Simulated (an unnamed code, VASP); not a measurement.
MgAl2C2 in VASP and in the unnamed code

INCAR

```
PREC = Accurate
ENCUT = 520
EDIFF = 1E-7
ISMEAR = -1
SIGMA = 0.05
LREAL = F
LASPH = T
NELM = 100
ALGO = Normal
ISIF = 2
LWAVE = F
LCHARG = F
GGA = PE
```

File KPOINTS:

```
Automatic mesh
0
Gamma
  7 7 4
```

The input POSCAR:

```
MgAl2C2
1.0
    3.3770000000      0.0000000000      0.0000000000
   -1.6885000000      2.9245677886      0.0000000000
    0.0000000000      0.0000000000      5.8170000000
Al Mg C
2 1 2
Direct
    0.6666666667      0.3333333333      0.6227000000
    0.3333333333      0.6666666667      0.3773000000
    0.0000000000      0.0000000000      0.0000000000
    0.6666666667      0.3333333333      0.2654000000
    0.3333333333      0.6666666667      0.7346000000
```

input.yaml

```yaml
crystal:
  lattice:
    - [3.377, 0.0, 0.0]
    - [-1.6885, 2.9245677886, 0.0]
    - [0.0, 0.0, 5.817]
  atoms:
    - { symbol: Al, position: [0.6666666667, 0.3333333333, 0.6227] }
    - { symbol: Al, position: [0.3333333333, 0.6666666667, 0.3773] }
    - { symbol: Mg, position: [0.0, 0.0, 0.0] }
    - { symbol: C, position: [0.6666666667, 0.3333333333, 0.2654] }
    - { symbol: C, position: [0.3333333333, 0.6666666667, 0.7346] }
hamiltonian:
  xc: pbe
  pseudopotentials: { kind: paw }
kpoints:
  mp_grid: { grid: [7, 7, 4] }
scf:
  occupations: { method: fermi_dirac, width: 0.05 }
output:
  forces: true
  stress: true
  eigenvalues: true
  write_density: true
  write_potential: true
  elf: true
  volumetric_format: npy
```

Change from the starting cell: strain = 0.0.

Alike in both runs: task single point; functional PBE; k mesh 7 × 7 × 4; occupations fermi-dirac, width 0.05 eV; no spin polarisation.

```csv
,VASP,unnamed code
version,VASP 6.6.1,unnamed code
potentials or method,"VASP PAW PBE potentials, release 64 (Al, Mg, C)",unnamed-code PAW
plane-wave cutoff (eV),520,420
valence electrons in the cell,16,24
```

```tsv
	VASP	unnamed code	unnamed code less VASP
gap on the k mesh at the Fermi level (eV)	1.65	1.66	+0.005
least direct gap on the mesh (eV)	2.56	2.57	+0.001
pressure (GPa)	2.9	3.1	+0.21
largest component of the traceless stress (GPa)	1.95	1.94	-0.017
rms of the force components (eV/Å)	1.158	1.157	-0.0010
```

Atom by atom the forces differ by 0.004 eV/Å (rms over components). With one functional, cell and mesh, what is left measures potentials, basis and numerics. The two sets of potentials don't hold the same shells in valence.

Caveats: forces of over 1 eV/Å show positions far from the minimum, so gaps and moduli don't describe the material at rest; an odd mesh through Γ misses points on the zone boundary, where band edges often lie (VASP); odd divisions of the mesh miss points on the zone boundary, where band edges often lie, so the gap on the mesh can be too wide (unnamed code).

Run times:

|  | VASP | unnamed code |
| --- | --- | --- |
| wall time | not given | 1.8 s |
| run on | 1 core | 2 threads |
| processor | Intel Xeon Platinum 8488C (Sapphire Rapids) | Arm Neoverse N1 |
| launch command | `mpirun -np 1 vasp_std > vasp.out` | `dft run input.yaml --threads 2 --pin off --max-ram 5632MiB --backend cpu --events-out ev --progress --plain --runs-dir out` |

Each run was timed once on a host shared with other jobs, which can slow it. A time includes anything else that the run computed. The unnamed code was a development build.
